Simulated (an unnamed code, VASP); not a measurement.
# TaS2: VASP beside the unnamed code, part 2 of 2

One calculation is typed for both programs; each brings its own data sets. How far apart do they land? The cell is taken from a series of runs on this material, whose earlier steps may have relaxed, scaled, displaced or heated it; both programs get it as it stands.

VASP 6.6.1 and the unnamed code.

So far: Set-up; the unnamed code: relaxation of cell and atoms, PBEsol with D3(BJ).

## Step 3: VASP: relaxation of cell and atoms, PBEsol with D3(BJ)

Level of this step: PBEsol with D3(BJ); plane waves and PAW (Ta_pv, S) (VASP).

The same cell, functional, mesh and smearing now go to VASP, with its own data sets.

Lines of VASP's logs that name or quote its potential files are left out.

INCAR reads:

```
SYSTEM = TaS2
PREC = Accurate
ENCUT = 500
EDIFF = 1E-07
NELM = 120
ISMEAR = 0
SIGMA = 0.1
LREAL = .FALSE.
ALGO = Normal
GGA = PS
IVDW = 12
NBANDS = 17
LASPH = .TRUE.
LORBIT = 11
LWAVE = .FALSE.
LCHARG = .FALSE.
ISIF = 3
IBRION = 2
NSW = 80
EDIFFG = -0.005
GGA_COMPAT = .FALSE.
NELMIN = 4
KPAR = 2
```

POSCAR reads:

```
TaS2
1.0
    1.6286440000      0.9402980000      5.7471350000
   -1.6286440000      0.9402980000      5.7471350000
    0.0000000000     -1.8805960000      5.7471350000
Ta S
1 2
Direct
    0.8334036002      0.8334036002      0.8334036002
    0.4091627683      0.4091627683      0.4091627683
    0.5904336103      0.5904336103      0.5904336103
```

KPOINTS reads:

```
Automatic mesh
0
Gamma
18 18 18
0 0 0
```

Potentials, in the order of the species: Ta_pv and S (PBE family, release 64).

The run is started by

```
mpirun -np 2 vasp_std
```

Numbers of over 12 decimals in the logs are rounded to 6 here.

Output:

```text
[banner, memory and clock lines left out]
running    2 mpi-ranks, on    1 nodes
 distrk:  each k-point on    1 cores,    2 groups
 distr:  one band on    1 cores,    1 groups

 POSCAR found type information on POSCAR TaS
 POSCAR found :  2 types and       3 ions
|                                                                             |
|               ----> ADVICE to this user running VASP <----                  |
|                                                                             |
|     You enforced a specific xc type in the INCAR file but a different       |
|     [... a line on the potential file left out ...]
|     I HOPE YOU KNOW WHAT YOU ARE DOING!                                     |
|                                                                             |

 LDA part: xc-table for (Slater+PW92), standard interpolation
 POSCAR, INCAR and KPOINTS ok, starting setup
 FFT: planning ... GRIDC
 FFT: planning ... GRID_SOFT
 FFT: planning ... GRID
 WAVECAR not read
 entering main loop
       N       E                     dE             d eps       ncg     rms          rms(c)
DAV:   1     0.147755027380E+03    0.14776E+03   -0.11779E+04 19728   0.121E+03
DAV:   2    -0.197097623465E+02   -0.16746E+03   -0.16476E+03 25279   0.303E+02
DAV:   3    -0.258482606930E+02   -0.61385E+01   -0.60919E+01 26020   0.558E+01
DAV:   4    -0.259113632819E+02   -0.63103E-01   -0.63052E-01 25550   0.616E+00
DAV:   5    -0.259123183177E+02   -0.95504E-03   -0.95494E-03 25452   0.746E-01    0.212E+01
DAV:   6    -0.247430408567E+02    0.11693E+01   -0.49863E+00 23758   0.140E+01    0.107E+01
DAV:   7    -0.246219058300E+02    0.12114E+00   -0.93210E-01 20930   0.535E+00    0.430E+00
DAV:   8    -0.245982268657E+02    0.23679E-01   -0.20474E-01 25083   0.289E+00    0.122E+00
DAV:   9    -0.245951332399E+02    0.30936E-02   -0.82534E-03 24375   0.682E-01    0.494E-01
DAV:  10    -0.245945972035E+02    0.53604E-03   -0.49227E-03 21964   0.446E-01    0.885E-02
DAV:  11    -0.245946187166E+02   -0.21513E-04   -0.46315E-04 20682   0.138E-01    0.391E-02
DAV:  12    -0.245946257965E+02   -0.70799E-05   -0.75841E-05 23700   0.610E-02    0.195E-02
DAV:  13    -0.245946234537E+02    0.23428E-05   -0.21112E-05 23545   0.310E-02    0.237E-03
DAV:  14    -0.245946234774E+02   -0.23649E-07   -0.13426E-06 23082   0.804E-03    0.238E-03
DAV:  15    -0.245946235105E+02   -0.33162E-07   -0.74144E-08 10994   0.199E-03
   1 F= -.25824135E+02 E0= -.25818437E+02  d E =-.258241E+02
 curvature:   0.00 expect dE= 0.000E+00 dE for cont linesearch  0.000E+00
 trial: gam= 0.00000 g(F)=  0.437E-04 g(S)=  0.122E-03 ort = 0.000E+00 (trialstep = 0.100E+01)
 search vector abs. value=  0.165E-03
 bond charge predicted
       N       E                     dE             d eps       ncg     rms          rms(c)
DAV:   1    -0.245979509943E+02   -0.33275E-02   -0.17773E-02 22592   0.127E+00    0.234E-01
DAV:   2    -0.245975783927E+02    0.37260E-03   -0.11692E-03 21775   0.260E-01    0.106E-01
DAV:   3    -0.245974761014E+02    0.10229E-03   -0.31212E-04 20401   0.106E-01    0.338E-02
DAV:   4    -0.245974604309E+02    0.15670E-04   -0.60292E-05 24104   0.574E-02    0.192E-02
DAV:   5    -0.245974590892E+02    0.13417E-05   -0.28767E-06 24705   0.130E-02    0.101E-02
DAV:   6    -0.245974577275E+02    0.13617E-05   -0.63744E-07 23429   0.536E-03    0.177E-03
DAV:   7    -0.245974577334E+02   -0.59463E-08   -0.18394E-07 15523   0.321E-03
   2 F= -.25824046E+02 E0= -.25818336E+02  d E =0.885482E-04
 trial-energy change:    0.000089  1 .order    0.000085   -0.000165    0.000335
 step:   0.3205(harm=  0.3309)  dis= 0.00035  next Energy=   -25.824161 (dE=-0.264E-04)
 bond charge predicted
       N       E                     dE             d eps       ncg     rms          rms(c)
DAV:   1    -0.245958111673E+02    0.16466E-02   -0.81970E-03 22606   0.864E-01    0.159E-01
DAV:   2    -0.245956385801E+02    0.17259E-03   -0.53642E-04 21762   0.177E-01    0.718E-02
DAV:   3    -0.245955914439E+02    0.47136E-04   -0.14322E-04 20462   0.722E-02    0.228E-02
DAV:   4    -0.245955856730E+02    0.57710E-05   -0.27257E-05 24150   0.386E-02    0.131E-02
DAV:   5    -0.245955865591E+02   -0.88612E-06   -0.13038E-06 24704   0.875E-03    0.688E-03
DAV:   6    -0.245955873844E+02   -0.82530E-06   -0.29373E-07 19948   0.367E-03    0.119E-03
DAV:   7    -0.245955873391E+02    0.45233E-07   -0.80610E-08 10246   0.217E-03
   3 F= -.25824160E+02 E0= -.25818459E+02  d E =-.256605E-04
 curvature:  -0.17 expect dE=-0.175E-06 dE for cont linesearch -0.255E-07
 trial: gam=-0.02416 g(F)=  0.402E-06 g(S)=  0.654E-06 ort = 0.505E-05 (trialstep = 0.864E+00)
 search vector abs. value=  0.908E-06
 reached required accuracy - stopping structural energy minimisation
```

Parts of OUTCAR (step 3):

```text
ion  position               nearest neighbor table
   1  0.833  0.833  0.833-   3 2.44   3 2.44   3 2.44   2 2.45   2 2.45   2 2.45
   2  0.409  0.409  0.409-   1 2.45   1 2.45   1 2.45
   3  0.590  0.590  0.590-   1 2.44   1 2.44   1 2.44

  LATTYP: Found a trigonal (rhomboedric) cell.
 ALAT       =     6.0469994473
 COS(alpha) =     0.8549216976

 Subroutine GETGRP returns: Found  6 space group operations
 (whereof  6 operations were pure point group operations)

The static configuration has the point symmetry C_3v.

 Found    580 irreducible k-points:

   k-points           NKPTS =    580   k-points in BZ     NKDIM =    580   number of bands    NBANDS=     17

   dimension x,y,z NGX =    48 NGY =   48 NGZ =   48
   dimension x,y,z NGXF=    96 NGYF=   96 NGZF=   96

   ENCUT  =  500.0 eV  36.75 Ry    6.06 a.u.  11.03 11.03 11.03*2*pi/ulx,y,z

   NELECT =      23.0000    total number of electrons

 k-points in reciprocal lattice and weights: Automatic mesh
   0.00000000  0.00000000  0.00000000       0.000
   0.05555556  0.00000000  0.00000000       0.001
   0.11111111  0.00000000  0.00000000       0.001
   0.16666667 -0.00000000  0.00000000       0.001
   0.22222222  0.00000000  0.00000000       0.001
   0.27777778  0.00000000  0.00000000       0.001
   0.33333333 -0.00000000  0.00000000       0.001
   0.38888889  0.00000000 -0.00000000       0.001
   0.44444444  0.00000000  0.00000000       0.001
[...]
-0.44444444  0.50000000  0.44444444       0.001
   0.50000000  0.50000000  0.50000000       0.000

 Edisp (eV)   -1.22659

 average (electrostatic) potential at core
       1 -36.7199       2 -85.5652       3 -85.5935

 E-fermi :   5.5643

 k-point     1 :       0.0000    0.0000    0.0000
  band No.  band energies     occupation
    ...
      6      -1.2200      2.00000
      7       3.2216      2.00000
      8       3.2216      2.00000
      9       4.3049      2.00000
     10       4.3049      2.00000
     11       5.8047      0.00067
     12       6.0866      0.00000
     13       8.8524      0.00000
     14       8.8524      0.00000
     15       9.2655      0.00000
    ...

 k-point     2 :       0.0556    0.0000    0.0000
  band No.  band energies     occupation
    ...
      6      -1.1558      2.00000
      7       3.0715      2.00000
      8       3.2673      2.00000
      9       4.1641      2.00000
     10       4.2201      2.00000
     11       5.7336      0.01667
     12       6.1182      0.00000
     13       8.8607      0.00000
     14       8.9407      0.00000
     15       9.1383      0.00000
    ...

 k-point     3 :       0.1111    0.0000    0.0000
  band No.  band energies     occupation
    ...
      7       2.6780      2.00000
      8       3.3982      2.00000
      9       3.7969      2.00000
     10       3.9969      2.00000
     11       5.5698      0.93755
     12       6.1057      0.00000
     13       8.7280      0.00000
     14       9.0746      0.00000
     15       9.0807      0.00000
     16       9.3218      0.00000
    ...

 Edisp (eV)   -1.22857

  Total      -0.00303    -0.00303     0.00472    -0.00000     0.00000     0.00000
  in kB      -0.09196    -0.09196     0.14302    -0.00000     0.00000     0.00000
  external pressure =       -0.01 kB  Pullay stress =        0.00 kB

  energy-cutoff  :      500.00
  volume of cell :       52.85
      direct lattice vectors                 reciprocal lattice vectors
     1.628968416  0.940485302  5.749140783     0.306942722  0.177213473  0.057979678
    -1.628968416  0.940485302  5.749140783    -0.306942722  0.177213473  0.057979678
     0.000000000 -1.880970603  5.749140783     0.000000000 -0.354426946  0.057979678

 POSITION                                       TOTAL-FORCE (eV/Angst)
 -----------------------------------------------------------------------------------
      0.00000      0.00000     14.37403         0.000000     -0.000000     -0.001320
      0.00000      0.00000      7.05669         0.000000      0.000000     -0.001030
      0.00000      0.00000     10.18381         0.000000     -0.000000      0.002350
 -----------------------------------------------------------------------------------
    total drift:                               -0.000000      0.000000      0.000006

  FREE ENERGIE OF THE ION-ELECTRON SYSTEM (eV)
  ---------------------------------------------------
  free  energy   TOTEN  =       -25.8241604984 eV

  energy  without entropy=      -25.8127569437  energy(sigma->0) =      -25.81845872

 reached required accuracy - stopping structural energy minimisation

 total charge
# of ion       s       p       d       tot
------------------------------------------
    1        0.305   6.233   2.376   8.913
    2        1.349   2.368   0.000   3.717
    3        1.349   2.367   0.000   3.717
--------------------------------------------------
tot          3.003  10.968   2.376  16.347

[... 3 further parts left out ...]
```

The run keeps the 6 symmetry operations of its start, so it cannot find a distortion of lower symmetry.

## Step 4: Comparison

Known differences besides the potentials themselves: the data sets hold 25 valence electrons in the unnamed code (on its default PAW (the set named soft_2) files) and 23 in VASP; the cutoff is 420 eV in the unnamed code and 500 eV in VASP; the unnamed code makes its cores anew for this functional, VASP keeps those of its PBE data sets; the unnamed code adds a Pulay correction to the stress that steers its cell, VASP none. Total energies have different zeros and are not compared.

Compared:

| quantity | unnamed code | VASP | difference |
| --- | --- | --- | --- |
| volume (Å³) | 52.81 | 52.85 | -0.07 % |
| edge a after relaxation, in the typed setting (Å) | 6.047 | 6.049 | -0.03 % |

## Step 5: What came out

| Item | Value |
| --- | --- |
| difference in volume (relaxation of cell and atoms, PBEsol with D3(BJ)) | -0.075 % |

In words: The difference in volume is -0.075 % (relaxation of cell and atoms, PBEsol with D3(BJ)), within the 1.2 % picked in this series as the mark of a large difference, as far as the stopping tolerances let one tell. The data sets hold unlike numbers of valence electrons (25 in the unnamed code and 23 in VASP), so part of the differences may come from the potentials. Such differences can come from data sets, numerical settings and the points named under the comparisons, not from the functional's error against experiment.

[Lines on the potential files, build, host, timing and source positions are cut from VASP's logs without a mark.]

[Logs are printed without paths, hosts, clocks, repeated set-up lines and the standing remarks that a program may print on its own settings, such as how far it seeks lower states.]

[Hosts, paths, dates, database ids (printed as entryN), source tags and the programs' standing remarks are cut or masked in the printed files.]

[VASP runs that did not converge can be left out without a line of their own.]
